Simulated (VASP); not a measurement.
# CaZrN2 (R-3m) in VASP: single point with PBEsol+D3(BJ)

Aim: the single point of CaZrN2 with PBEsol+D3(BJ).

Everything below comes from runs of VASP 6.6.1. Logs are shortened: lines on timing, memory, paths and dates and some standing lists are left out, and cuts for length are marked.

## Step 1: The cell of the first run

The structure is trigonal, space group R-3m (No. 166). Conventional cell: a = 3.314 Å, b = 3.314 Å, c = 16.820 Å, α = 90.00°, β = 90.00°, γ = 120.00°. Within 3.4 Å of Ca (site symmetry -3m) lie 6 N at 2.50 Å and 6 Ca at 3.31 Å and 6 Zr at 3.39 Å. Within 3.0 Å of Zr (site symmetry -3m) lie 6 N at 2.26 Å. N (site symmetry 3m) has 3 Zr at 2.26 Å and 3 Ca at 2.50 Å and 3 N at 3.07 Å within 3.1 Å.

## Step 2: Single point, PBEsol+D3(BJ)

Contents of INCAR:

```
  PREC = Accurate
  ENCUT = 600
  EDIFF = 1E-6
  ISMEAR = 0
  SIGMA = 0.01
  LREAL = False
  LASPH = True
  NELM = 120
  ALGO = Normal
  ISIF = 2
  LWAVE = False
  LCHARG = False
  GGA = PS
  IVDW = 12
  NBANDS = 24
  GGA_COMPAT = False
```

Contents of KPOINTS:

```
Automatic mesh
0
Gamma
  6 6 6
  0.5 0.5 0.5
```

Contents of POSCAR:

```
CaZrN2
1.0
    1.6570904600      0.9567216300      5.6066931700
   -1.6570904600      0.9567216300      5.6066931700
    0.0000000000     -1.9134432500      5.6066931700
Ca Zr N
1 1 2
Direct
    0.0000000000      0.0000000000      0.0000000000
    0.5000000000      0.5000000000      0.5000000000
    0.2381224000      0.2381224000      0.2381224000
    0.7618776000      0.7618776000      0.7618776000
```

Potentials or basis: VASP PAW PBE potentials, release 64 (Ca_sv, Zr_sv, N).

The run is started by

```console
cat potpaw_PBE.64/Ca_sv/POTCAR potpaw_PBE.64/Zr_sv/POTCAR potpaw_PBE.64/N/POTCAR > POTCAR
mpirun -np 1 vasp_std > vasp.out
```

OUTCAR:

```text
PREC = Accurate
   ENCUT = 600
   EDIFF = 1E-6
   ISMEAR = 0
   LREAL = False
   LASPH = True
   NELM = 120
   ISIF = 2
   GGA = PS
   IVDW = 12
 IVDW          = 12

 ion  position               nearest neighbor table
   1  0.000  0.000  0.000-   2 3.39   2 3.39   2 3.39   2 3.39   2 3.39   2 3.39
   2  0.500  0.500  0.500-   3 2.26   3 2.26   4 2.26   4 2.26   3 2.26   4 2.26   1 3.39   1 3.39
                             1 3.39   1 3.39   1 3.39   1 3.39
   3  0.238  0.238  0.238-   2 2.26   2 2.26   2 2.26
   4  0.762  0.762  0.762-   2 2.26   2 2.26   2 2.26

  LATTYP: Found a trigonal (rhomboedric) cell.
 ALAT       =     5.9242107806
 COS(alpha) =     0.8435190666

  Lattice vectors:

 A1 = (   1.6570904600,   0.9567216300,   5.6066931700)
 A2 = (  -1.6570904600,   0.9567216300,   5.6066931700)
 A3 = (   0.0000000000,  -1.9134432500,   5.6066931700)

Analysis of symmetry for initial positions (statically):
=====================================================================
 Subroutine PRICEL returns:
 Original cell was already a primitive cell.

 Routine SETGRP: Setting up the symmetry group for a
 trigonal (rhombohedral) supercell.

 Subroutine GETGRP returns: Found 12 space group operations
 (whereof 12 operations were pure point group operations)
 out of a pool of 12 trial point group operations.

The static configuration has the point symmetry D_3d.

Analysis of symmetry for dynamics (positions and initial velocities):
=====================================================================
 Subroutine PRICEL returns:
 Original cell was already a primitive cell.

 Routine SETGRP: Setting up the symmetry group for a
 trigonal (rhombohedral) supercell.

 Subroutine GETGRP returns: Found 12 space group operations
 (whereof 12 operations were pure point group operations)
 out of a pool of 12 trial point group operations.

The dynamic configuration has the point symmetry D_3d.

 Subroutine INISYM returns: Found 12 space group operations
 (whereof 12 operations are pure point group operations),
 and found     1 'primitive' translations

----------------------------------------------------------------------------------------

                                     Primitive cell

  volume of cell :      53.3322

  direct lattice vectors                    reciprocal lattice vectors
     1.657090460  0.956721630  5.606693170     0.301733678  0.174206020  0.059452751
    -1.657090460  0.956721630  5.606693170    -0.301733678  0.174206020  0.059452751
     0.000000000 -1.913443250  5.606693170     0.000000000 -0.348412040  0.059452751

  length of vectors
     5.924210781  5.924210781  5.924210781     0.353448129  0.353448129  0.353448128

  position of ions in fractional coordinates (direct lattice)
     0.000000000  0.000000000  0.000000000
     0.500000000  0.500000000  0.500000000
     0.238122400  0.238122400  0.238122400
     0.761877600  0.761877600  0.761877600

  ion indices of the primitive-cell ions
   primitive index   ion index
                 1           1
                 2           2
                 3           3
                 4           4

----------------------------------------------------------------------------------------

 KPOINTS: Automatic mesh

Automatic generation of k-mesh.
 Grid dimensions read from file:
 generate k-points for:    6    6    6

 Generating k-lattice:

  Cartesian coordinates                     Fractional coordinates (reciprocal lattice)
     0.050288946  0.029034337  0.009908792     0.166666667  0.000000000  0.000000000
    -0.050288946  0.029034337  0.009908792     0.000000000  0.166666667  0.000000000
     0.000000000 -0.058068673  0.009908792     0.000000000  0.000000000  0.166666667

  Length of vectors
     0.058908021  0.058908021  0.058908021

  Shift w.r.t. Gamma in fractional coordinates (k-lattice)
     0.500000000  0.500000000  0.500000000

 Subroutine IBZKPT returns following result:
 ===========================================

 Found     28 irreducible k-points:

 Following reciprocal coordinates:
            Coordinates               Weight
  0.083333  0.083333  0.083333      2.000000
  0.250000  0.083333  0.083333      6.000000
  0.416667  0.083333  0.083333      6.000000
 -0.416667  0.083333  0.083333      6.000000
 -0.250000  0.083333  0.083333      6.000000
 -0.083333  0.083333  0.083333      6.000000
[... 16 lines left out ...]
  0.416667  0.416667  0.250000      6.000000
 -0.416667  0.416667  0.250000     12.000000
 [... further k-points ...]
   k-points           NKPTS =     28   k-points in BZ     NKDIM =     28   number of bands    NBANDS=     24
   number of dos      NEDOS =    301   number of ions     NIONS =      4
   total plane-waves  NPLWV = 110592
   dimension x,y,z NGX =    48 NGY =   48 NGZ =   48
   dimension x,y,z NGXF=    96 NGYF=   96 NGZF=   96
   ions per type =               1   1   2
   NGX,Y,Z   is equivalent  to a cutoff of  13.47, 13.47, 13.47 a.u.
   NGXF,Y,Z  is equivalent  to a cutoff of  26.94, 26.94, 26.94 a.u.
 SYSTEM =  unknown system
   PREC   = accura    normal or accurate (medium, high low for compatibility)
   ISTART =      0    job   : 0-new  1-cont  2-samecut
   ICHARG =      2    charge: 1-file 2-atom 10-const
   ISPIN  =      1    spin polarized calculation?
   LNONCOLLINEAR =      F non collinear calculations
   LSORBIT =      F    spin-orbit coupling
   LASPH  =      T    aspherical Exc in radial PAW
   ENCUT  =  600.0 eV  44.10 Ry    6.64 a.u.  11.83 11.83 11.83*2*pi/ulx,y,z
   NELM   =    120;   NELMIN=  2; NELMDL= -5     # of ELM steps
   EDIFF  = 0.1E-05   stopping-criterion for ELM
   LREAL  =      F    real-space projection
   EDIFFG = 0.1E-04   stopping-criterion for IOM
   NSW    =      0    number of steps for IOM
   IBRION =     -1    ionic relax: 0-MD 1-quasi-New 2-CG
   NFREE  =      0    steps in history (QN), initial steepest desc. (CG)
   ISIF   =      2    stress and relaxation
   ISYM   =      2    0-nonsym 1-usesym 2-fastsym
   POTIM  = 0.5000    time-step for ionic-motion
   TEBEG  =    0.0;   TEEND  =   0.0 temperature during run
   PSTRESS=    0.0 pullay stress
   NELECT =      32.0000    total number of electrons
   NUPDOWN=      -1.0000    fix difference up-down
   EMIN   =  10.00;   EMAX   =-10.00  energy-range for DOS
   EFERMI =   0.00;   METHOD = LEGACY
   ISMEAR =     0;   SIGMA  =   0.01  broadening in eV -4-tet -1-fermi 0-gaus
   EFERMI_NEDOS =   21; number of points for ismear=-14 and -15
   IALGO  =     38    algorithm
   IMIX   =      4    mixing-type and parameters
     AMIX     =   0.40;   BMIX     =  1.00
     AMIX_MAG =   1.60;   BMIX_MAG =  1.00
  volume/ion in A,a.u.               =      13.33        89.98
  Fermi-wavevector in a.u.,A,eV,Ry     =   1.380792  2.609318 25.940678  1.906586
  Thomas-Fermi vector in A             =   2.505636
   LORBIT       =      0    0 simple, 1 ext, 2 COOP (PROOUT), +10 PAW based schemes
   GGA     = PS    functional components
   LHFCALC =     F    Hartree Fock is set to
   AEXX    =    0.0000 exact exchange contribution
   IVDW    =    12    specifies the selected vdW correction
   LEPSILON=     F    determine dielectric tensor
   LRPA    =     F    only Hartree local field effects (RPA)
 non-spin polarized calculation
 Gauss-broadening in eV      SIGMA  =   0.01
  energy-cutoff  :      600.00
  volume of cell :       53.33
 maximum number of plane-waves:      1816
   NGX = 23   NGY = 23   NGZ = 23

 number of electron      32.0000000 magnetization

 Free energy of the ion-electron system (eV)
  ---------------------------------------------------
  ext. energy  EPLUGINS =         0.00000000
  ---------------------------------------------------
  free energy    TOTEN  =       -35.03138271 eV

  energy without entropy =      -35.03138271  energy(sigma->0) =      -35.03138271

 E-fermi :   6.4674     XC(G=0): -11.5683

 val. band max:        6.4065155519   @ k =   0.0833   0.0833   0.0833
 cond. band min:       6.9546333472   @ k =  -0.4167  -0.4167   0.0833
 fundamental gap:      0.5481177953
 Fermi energy:         6.4674023701

 k-point     1 :       0.0833    0.0833    0.0833
  band No.  band energies     occupation
      1     -41.5588      2.00000
      2     -32.2272      2.00000
      3     -19.8295      2.00000
      4     -19.3385      2.00000
      5     -19.3385      2.00000
      6     -13.4855      2.00000
[... 16 lines left out ...]
     23      12.3641      0.00000
     24      12.8916      0.00000

 k-point     2 :       0.2500    0.0833    0.0833
  band No.  band energies     occupation
      1     -41.5407      2.00000
      2     -32.2056      2.00000
      3     -19.7834      2.00000
      4     -19.5302      2.00000
      5     -19.3769      2.00000
      6     -13.4504      2.00000
[... 16 lines left out ...]
     23      12.4450      0.00000
     24      12.7368      0.00000

 k-point     3 :       0.4167    0.0833    0.0833
  band No.  band energies     occupation
      1     -41.5042      2.00000
      2     -32.1617      2.00000
      3     -19.8962      2.00000
      4     -19.6878      2.00000
      5     -19.4527      2.00000
      6     -13.6680      2.00000
[... 16 lines left out ...]
     23      12.8985      0.00000
     24      13.5557      0.00000
[... 514 lines left out ...]
 k-point    23 :       0.4167    0.4167    0.2500
  band No.  band energies     occupation
      1     -41.5406      2.00000
      2     -32.2060      2.00000
      3     -19.7763      2.00000
      4     -19.5316      2.00000
      5     -19.3771      2.00000
      6     -13.4805      2.00000
[... 16 lines left out ...]
     23      12.7533      0.00000
     24      13.6657      0.00000

 k-point    24 :      -0.4167    0.4167    0.2500
  band No.  band energies     occupation
      1     -41.5133      2.00000
      2     -32.1729      2.00000
      3     -19.7717      2.00000
      4     -19.7132      2.00000
      5     -19.4715      2.00000
      6     -13.5383      2.00000
[... 16 lines left out ...]
     23      13.1374      0.00000
     24      13.5830      0.00000

 [... further k-points ...]

------------------------ aborting loop because EDIFF is reached ----------------------------------------

 Edisp (eV)   -1.34553

 E8    (eV) :    -0.9177

  FORCE on cell =-STRESS in cart. coord.  units (eV):
  Direction    XX          YY          ZZ          XY          YZ          ZX
  --------------------------------------------------------------------------------------
  -------------------------------------------------------------------------------------
  Total      -2.72882    -2.72882    -2.71229     0.00000    -0.00000     0.00000
  in kB     -81.97780   -81.97780   -81.48108     0.00000    -0.00000     0.00000
  external pressure =      -81.81 kB  Pullay stress =        0.00 kB

 VOLUME and BASIS-vectors are now :
 -----------------------------------------------------------------------------
  energy-cutoff  :      600.00
  volume of cell :       53.33
      direct lattice vectors                 reciprocal lattice vectors
     1.657090460  0.956721630  5.606693170     0.301733678  0.174206020  0.059452751
    -1.657090460  0.956721630  5.606693170    -0.301733678  0.174206020  0.059452751
     0.000000000 -1.913443250  5.606693170     0.000000000 -0.348412040  0.059452751

 POSITION                                       TOTAL-FORCE (eV/Angst)
 -----------------------------------------------------------------------------------
      0.00000      0.00000      0.00000        -0.000000     -0.000000      0.000000
      0.00000      0.00000      8.41004         0.000000     -0.000000      0.000000
      0.00000      0.00000      4.00524         0.000000     -0.000000     -0.046664
      0.00000      0.00000     12.81484         0.000000      0.000000      0.046664
 -----------------------------------------------------------------------------------
    total drift:                                0.000000      0.000000     -0.000000

  FREE ENERGIE OF THE ION-ELECTRON SYSTEM (eV)
  ---------------------------------------------------
  free  energy   TOTEN  =       -36.3769137652 eV

  energy  without entropy=      -36.3769137652  energy(sigma->0) =      -36.37691377
```

Run time: 85 s. Hardware: 1 thread of Intel Xeon 8481C, shared host; peak memory 0.35 GiB.

What came out:

* Free energy: -36.3769 eV
* Pressure: -8.2 GPa
* Largest force: 0.047 eV/Å
* Band gap on the k mesh: 0.55 eV (least direct gap 1.17 eV)
* Dispersion energy per atom: -0.336 eV

Forces in eV/Å, atoms in the order of the input:
```
Ca   0.000  0.000  0.000
Zr   0.000  0.000  0.000
N    0.000  0.000 -0.047
N    0.000  0.000  0.047
```

Levels at points of the mesh, in eV from the valence-band top:
| k point | band 12 | band 13 | band 14 | band 15 | band 16 | band 17 | band 18 | band 19 | band 20 | band 21 |
| --- | --- | --- | --- | --- | --- | --- | --- | --- | --- | --- |
| (0.08, 0.08, 0.08) | -2.89 | -2.89 | -0.35 | 0.00 | 0.00 | 2.63 | 2.63 | 2.98 | 4.49 | 5.22 |

Caveat: three body term missing; the cell stands under tension; semilocal functionals underestimate gaps, and a narrow one can read as zero; the PAW data sets were made with another functional, which shifts forces and pressure a little; a shifted mesh leaves out Γ, where band edges can lie. A k mesh can miss the band edges.
